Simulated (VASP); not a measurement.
# Nb3Pd (Cmmm) in VASP: single point with PBEsol

Aim: the single point of Nb3Pd with PBEsol.

Program: VASP 6.6.1. These are calculated values, not measurements. Logs are shortened: lines on timing, memory, paths and dates and some standing lists are left out, and cuts for length are marked.

### Step 1. The cell of the first run

The structure is orthorhombic, space group Cmmm (No. 65). Conventional cell: a = 3.445 Å, b = 4.435 Å, c = 9.077 Å, α = 90.00°, β = 90.00°, γ = 90.00°. Nb (site symmetry mm2) has 4 Pd at 2.78 to 3.11 Å and 10 Nb at 2.81 to 3.45 Å within 3.7 Å. Nb (site symmetry mmm) has 14 Nb at 2.81 to 3.45 Å within 3.7 Å. Pd (site symmetry mmm) has 8 Nb at 2.78 to 3.11 Å and 6 Pd at 2.81 to 3.45 Å within 3.7 Å.

### Step 2. Single point, PBEsol

Input file INCAR:

```
SYSTEM = Nb3Pd
PREC = Accurate
ENCUT = 500
EDIFF = 1E-6
ISMEAR = 1
SIGMA = 0.1
LREAL = .False.
LASPH = .True.
NELM = 120
ALGO = Normal
ISIF = 2
LWAVE = .False.
LCHARG = .False.
GGA = PS
NBANDS = 32
GGA_COMPAT = .False.
```

Input file KPOINTS:

```
regular mesh
0
Gamma
  9 9 3
  0 0 0
```

Input file POSCAR:

```
Nb3Pd
1.0
    1.7225920000     -2.2173620000      0.0000000000
    1.7225920000      2.2173620000      0.0000000000
    0.0000000000      0.0000000000      9.0767140000
Nb Pd
3 1
Direct
    0.5000000000      0.5000000000      0.7602060000
    0.0000000000      0.0000000000      0.5000000000
    0.5000000000      0.5000000000      0.2397940000
    0.0000000000      0.0000000000      0.0000000000
```

Potentials or basis: VASP PAW PBE potentials, release 64 (Nb_sv, Pd).

Launch:

```sh
$ cat potpaw_PBE.64/Nb_sv/POTCAR potpaw_PBE.64/Pd/POTCAR > POTCAR
$ mpirun -np 1 vasp_std > vasp.out
```

OUTCAR:

```text
SYSTEM = Nb3Pd
   PREC = Accurate
   ENCUT = 500
   EDIFF = 1E-6
   ISMEAR = 1
   LREAL = .False.
   LASPH = .True.
   NELM = 120
   ISIF = 2
   GGA = PS

 ion  position               nearest neighbor table
   1  0.500  0.500  0.760-   4 2.78   4 2.78   2 2.92   2 2.92   4 3.11   4 3.11
   2  0.000  0.000  0.500-   1 2.92   3 2.92   1 2.92   3 2.92
   3  0.500  0.500  0.240-   4 2.78   4 2.78   2 2.92   2 2.92   4 3.11   4 3.11
   4  0.000  0.000  0.000-   1 2.78   3 2.78   1 2.78   3 2.78   1 3.11   3 3.11   1 3.11   3 3.11

  LATTYP: Found a base centered orthorhombic cell.
 ALAT       =     3.4451840000
 B/A-ratio  =     1.2872241366
 C/A-ratio  =     2.6346093561

  Lattice vectors:

 A1 = (   1.7225920000,  -2.2173620000,   0.0000000000)
 A2 = (   1.7225920000,   2.2173620000,   0.0000000000)
 A3 = (   0.0000000000,   0.0000000000,   9.0767140000)

Analysis of symmetry for initial positions (statically):
=====================================================================
 Subroutine PRICEL returns:
 Original cell was already a primitive cell.

 Routine SETGRP: Setting up the symmetry group for a
 base centered orthorhombic supercell.

 Subroutine GETGRP returns: Found  8 space group operations
 (whereof  8 operations were pure point group operations)
 out of a pool of  8 trial point group operations.

The static configuration has the point symmetry D_2h.

Analysis of symmetry for dynamics (positions and initial velocities):
=====================================================================
 Subroutine PRICEL returns:
 Original cell was already a primitive cell.

 Routine SETGRP: Setting up the symmetry group for a
 base centered orthorhombic supercell.

 Subroutine GETGRP returns: Found  8 space group operations
 (whereof  8 operations were pure point group operations)
 out of a pool of  8 trial point group operations.

The dynamic configuration has the point symmetry D_2h.

 Subroutine INISYM returns: Found  8 space group operations
 (whereof  8 operations are pure point group operations),
 and found     1 'primitive' translations

----------------------------------------------------------------------------------------

                                     Primitive cell

  volume of cell :      69.3390

  direct lattice vectors                    reciprocal lattice vectors
     1.722592000 -2.217362000  0.000000000     0.290260259 -0.225493176  0.000000000
     1.722592000  2.217362000  0.000000000     0.290260259  0.225493176  0.000000000
     0.000000000  0.000000000  9.076714000     0.000000000  0.000000000  0.110172029

  length of vectors
     2.807849255  2.807849255  9.076714000     0.367557057  0.367557057  0.110172029

  position of ions in fractional coordinates (direct lattice)
     0.500000000  0.500000000  0.760206000
     0.000000000  0.000000000  0.500000000
     0.500000000  0.500000000  0.239794000
     0.000000000  0.000000000  0.000000000

  ion indices of the primitive-cell ions
   primitive index   ion index
                 1           1
                 2           2
                 3           3
                 4           4

----------------------------------------------------------------------------------------

 KPOINTS: regular mesh

Automatic generation of k-mesh.
 Grid dimensions read from file:
 generate k-points for:    9    9    3

 Generating k-lattice:

  Cartesian coordinates                     Fractional coordinates (reciprocal lattice)
     0.032251140 -0.025054797  0.000000000     0.111111111  0.000000000  0.000000000
     0.032251140  0.025054797  0.000000000     0.000000000  0.111111111  0.000000000
     0.000000000  0.000000000  0.036724010     0.000000000  0.000000000  0.333333333

  Length of vectors
     0.040839673  0.040839673  0.036724010

  Shift w.r.t. Gamma in fractional coordinates (k-lattice)
     0.000000000  0.000000000  0.000000000

 Subroutine IBZKPT returns following result:
 ===========================================

 Found     50 irreducible k-points:

 Following reciprocal coordinates:
            Coordinates               Weight
  0.000000  0.000000  0.000000      1.000000
  0.111111 -0.000000  0.000000      4.000000
  0.222222  0.000000  0.000000      4.000000
  0.333333  0.000000  0.000000      4.000000
  0.444444  0.000000  0.000000      4.000000
  0.111111  0.111111  0.000000      2.000000
[... 16 lines left out ...]
 -0.333333  0.333333  0.000000      2.000000
  0.444444  0.444444  0.000000      2.000000
 [... further k-points ...]
   k-points           NKPTS =     50   k-points in BZ     NKDIM =     50   number of bands    NBANDS=     32
   number of dos      NEDOS =    301   number of ions     NIONS =      4
   total plane-waves  NPLWV =  28000
   dimension x,y,z NGX =    20 NGY =   20 NGZ =   70
   dimension x,y,z NGXF=    40 NGYF=   40 NGZF=  140
   ions per type =               3   1
   NGX,Y,Z   is equivalent  to a cutoff of  11.84, 11.84, 12.82 a.u.
   NGXF,Y,Z  is equivalent  to a cutoff of  23.68, 23.68, 25.64 a.u.
 SYSTEM =  Nb3Pd
   PREC   = accura    normal or accurate (medium, high low for compatibility)
   ISTART =      0    job   : 0-new  1-cont  2-samecut
   ICHARG =      2    charge: 1-file 2-atom 10-const
   ISPIN  =      1    spin polarized calculation?
   LNONCOLLINEAR =      F non collinear calculations
   LSORBIT =      F    spin-orbit coupling
   LASPH  =      T    aspherical Exc in radial PAW
   ENCUT  =  500.0 eV  36.75 Ry    6.06 a.u.   5.12  5.12 16.55*2*pi/ulx,y,z
   NELM   =    120;   NELMIN=  2; NELMDL= -5     # of ELM steps
   EDIFF  = 0.1E-05   stopping-criterion for ELM
   LREAL  =      F    real-space projection
   EDIFFG = 0.1E-04   stopping-criterion for IOM
   NSW    =      0    number of steps for IOM
   IBRION =     -1    ionic relax: 0-MD 1-quasi-New 2-CG
   NFREE  =      0    steps in history (QN), initial steepest desc. (CG)
   ISIF   =      2    stress and relaxation
   ISYM   =      2    0-nonsym 1-usesym 2-fastsym
   POTIM  = 0.5000    time-step for ionic-motion
   TEBEG  =    0.0;   TEEND  =   0.0 temperature during run
   PSTRESS=    0.0 pullay stress
   NELECT =      49.0000    total number of electrons
   NUPDOWN=      -1.0000    fix difference up-down
   EMIN   =  10.00;   EMAX   =-10.00  energy-range for DOS
   EFERMI =   0.00;   METHOD = LEGACY
   ISMEAR =     1;   SIGMA  =   0.10  broadening in eV -4-tet -1-fermi 0-gaus
   EFERMI_NEDOS =   21; number of points for ismear=-14 and -15
   IALGO  =     38    algorithm
   IMIX   =      4    mixing-type and parameters
     AMIX     =   0.40;   BMIX     =  1.00
     AMIX_MAG =   1.60;   BMIX_MAG =  1.00
  volume/ion in A,a.u.               =      17.33       116.98
  Fermi-wavevector in a.u.,A,eV,Ry     =   1.458191  2.755581 28.930338  2.126320
  Thomas-Fermi vector in A             =   2.574904
   LORBIT       =      0    0 simple, 1 ext, 2 COOP (PROOUT), +10 PAW based schemes
   GGA     = PS    functional components
   LHFCALC =     F    Hartree Fock is set to
   AEXX    =    0.0000 exact exchange contribution
   IVDW    =     0    specifies the selected vdW correction
   LEPSILON=     F    determine dielectric tensor
   LRPA    =     F    only Hartree local field effects (RPA)
 non-spin polarized calculation
 Methfessel and Paxton  Order N= 1 SIGMA  =   0.10
  energy-cutoff  :      500.00
  volume of cell :       69.34
 maximum number of plane-waves:      1784
   NGX = 11   NGY = 11   NGZ = 33

 number of electron      48.9999998 magnetization

 Free energy of the ion-electron system (eV)
  ---------------------------------------------------
  ext. energy  EPLUGINS =         0.00000000
  ---------------------------------------------------
  free energy    TOTEN  =       -39.45831191 eV

  energy without entropy =      -39.45504327  energy(sigma->0) =      -39.45722236

 E-fermi :  10.8428     XC(G=0): -12.7468

 val. band max:       10.8359259872   @ k =  -0.2222   0.1111   0.0000
 cond. band min:      10.8546609618   @ k =   0.3333   0.1111   0.0000
 fundamental gap:      0.0187349746
 Fermi energy:        10.8428136354

 k-point     1 :       0.0000    0.0000    0.0000
  band No.  band energies     occupation
      1     -43.6905      2.00000
      2     -43.6743      2.00000
      3     -43.3261      2.00000
      4     -20.0985      2.00000
      5     -19.8324      2.00000
      6     -19.2996      2.00000
[... 24 lines left out ...]
     31      14.0639      0.00000
     32      14.3726      0.00000

 k-point     2 :       0.1111   -0.0000    0.0000
  band No.  band energies     occupation
      1     -43.6728      2.00000
      2     -43.6583      2.00000
      3     -43.3117      2.00000
      4     -20.0651      2.00000
      5     -19.8280      2.00000
      6     -19.3777      2.00000
[... 24 lines left out ...]
     31      13.8220      0.00000
     32      14.2717      0.00000

 k-point     3 :       0.2222    0.0000    0.0000
  band No.  band energies     occupation
      1     -43.6274      2.00000
      2     -43.6176      2.00000
      3     -43.2752      2.00000
      4     -19.9879      2.00000
      5     -19.8419      2.00000
      6     -19.6613      2.00000
[... 24 lines left out ...]
     31      13.9370      0.00000
     32      14.0927      0.00000

 k-point     4 :       0.3333    0.0000    0.0000
  band No.  band energies     occupation
      1     -43.5751      2.00000
      2     -43.5708      2.00000
      3     -43.2335      2.00000
      4     -20.0946      2.00000
      5     -20.0132      2.00000
      6     -19.9308      2.00000
[... 24 lines left out ...]
     31      14.0296      0.00000
     32      14.6496      0.00000

 k-point     5 :       0.4444    0.0000    0.0000
  band No.  band energies     occupation
      1     -43.5404      2.00000
      2     -43.5400      2.00000
      3     -43.2062      2.00000
      4     -20.3028      2.00000
      5     -20.2314      2.00000
      6     -20.0922      2.00000
[... 584 lines left out ...]
     31      14.8346      0.00000
     32      15.0125      0.00000

 k-point    22 :      -0.4444    0.3333    0.0000
  band No.  band energies     occupation
      1     -43.4586      2.00000
      2     -43.4533      2.00000
      3     -43.1146      2.00000
      4     -20.1639      2.00000
      5     -20.1434      2.00000
      6     -19.9257      2.00000
[... 24 lines left out ...]
     31      14.9577      0.00000
     32      15.2214      0.00000

 k-point    23 :      -0.3333    0.3333    0.0000
  band No.  band energies     occupation
      1     -43.4907      2.00000
      2     -43.4832      2.00000
      3     -43.1425      2.00000
      4     -19.9875      2.00000
      5     -19.9724      2.00000
      6     -19.8035      2.00000
[... 24 lines left out ...]
     31      14.0308      0.00000
     32      14.7841      0.00000

 k-point    24 :       0.4444    0.4444    0.0000
  band No.  band energies     occupation
      1     -43.4290      2.00000
      2     -43.4246      2.00000
      3     -43.0867      2.00000
      4     -20.2619      2.00000
      5     -20.2067      2.00000
      6     -19.9610      2.00000
[... 24 lines left out ...]
     31      16.1667      0.00000
     32      16.2835      0.00000

 [... further k-points ...]
[... 5 lines left out ...]
  --------------------------------------------------------------------------------------
  -------------------------------------------------------------------------------------
  Total       -3.3360723     -3.1243810     -3.1081480      0.0000000      0.0000000      0.0000000
  in kB      -77.0847310    -72.1933008    -71.8182145      0.0000000      0.0000000      0.0000000
  external PRESSURE =     -73.6987488 kB  Pullay stress =       0.0000000 kB

 VOLUME and BASIS-vectors are now :
 -----------------------------------------------------------------------------
  energy-cutoff  :      500.00
  volume of cell :       69.34
      direct lattice vectors                 reciprocal lattice vectors
     1.722592000 -2.217362000  0.000000000     0.290260259 -0.225493176  0.000000000
     1.722592000  2.217362000  0.000000000     0.290260259  0.225493176  0.000000000
     0.000000000  0.000000000  9.076714000     0.000000000  0.000000000  0.110172029

 POSITION                                       TOTAL-FORCE (eV/Angst)
 -----------------------------------------------------------------------------------
      1.72259      0.00000      6.90017        -0.000000     -0.000000      0.020118
      0.00000      0.00000      4.53836         0.000000     -0.000000     -0.000000
      1.72259      0.00000      2.17654         0.000000     -0.000000     -0.020118
      0.00000      0.00000      0.00000         0.000000      0.000000     -0.000000
 -----------------------------------------------------------------------------------
    total drift:                                0.000000      0.000000      0.000000

  FREE ENERGIE OF THE ION-ELECTRON SYSTEM (eV)
  ---------------------------------------------------
  free  energy   TOTEN  =       -39.4583119090 eV

  energy  without entropy=      -39.4550432707  energy(sigma->0) =      -39.45722236
```

Wall time 1.8 min (1 thread of Intel Xeon 8481C, shared host); peak memory 0.23 GiB.

What came out:

| Property | Result |
| --- | --- |
| Free energy | -39.4583 eV |
| Pressure | -7.4 GPa |
| Largest force | 0.020 eV/Å |
| Band gap on the k mesh | zero (an odd number of electrons rules out a gap without spin polarisation) |

Forces in eV/Å, atoms in the order of the input:
```
Nb   0.000  0.000  0.020
Nb   0.000  0.000  0.000
Nb   0.000  0.000 -0.020
Pd   0.000  0.000  0.000
```

Levels at points of the mesh, in eV from the Fermi level:
```
           k point  band 21  band 22  band 23  band 24  band 25  band 26  band 27  band 28
(0.00, 0.00, 0.00)    -1.90    -1.61    -1.55    -0.63    -0.25     0.49     1.46     2.03
```

Caveat: the cell stands under tension; the PAW data sets were made with another functional, which shifts forces and pressure a little.
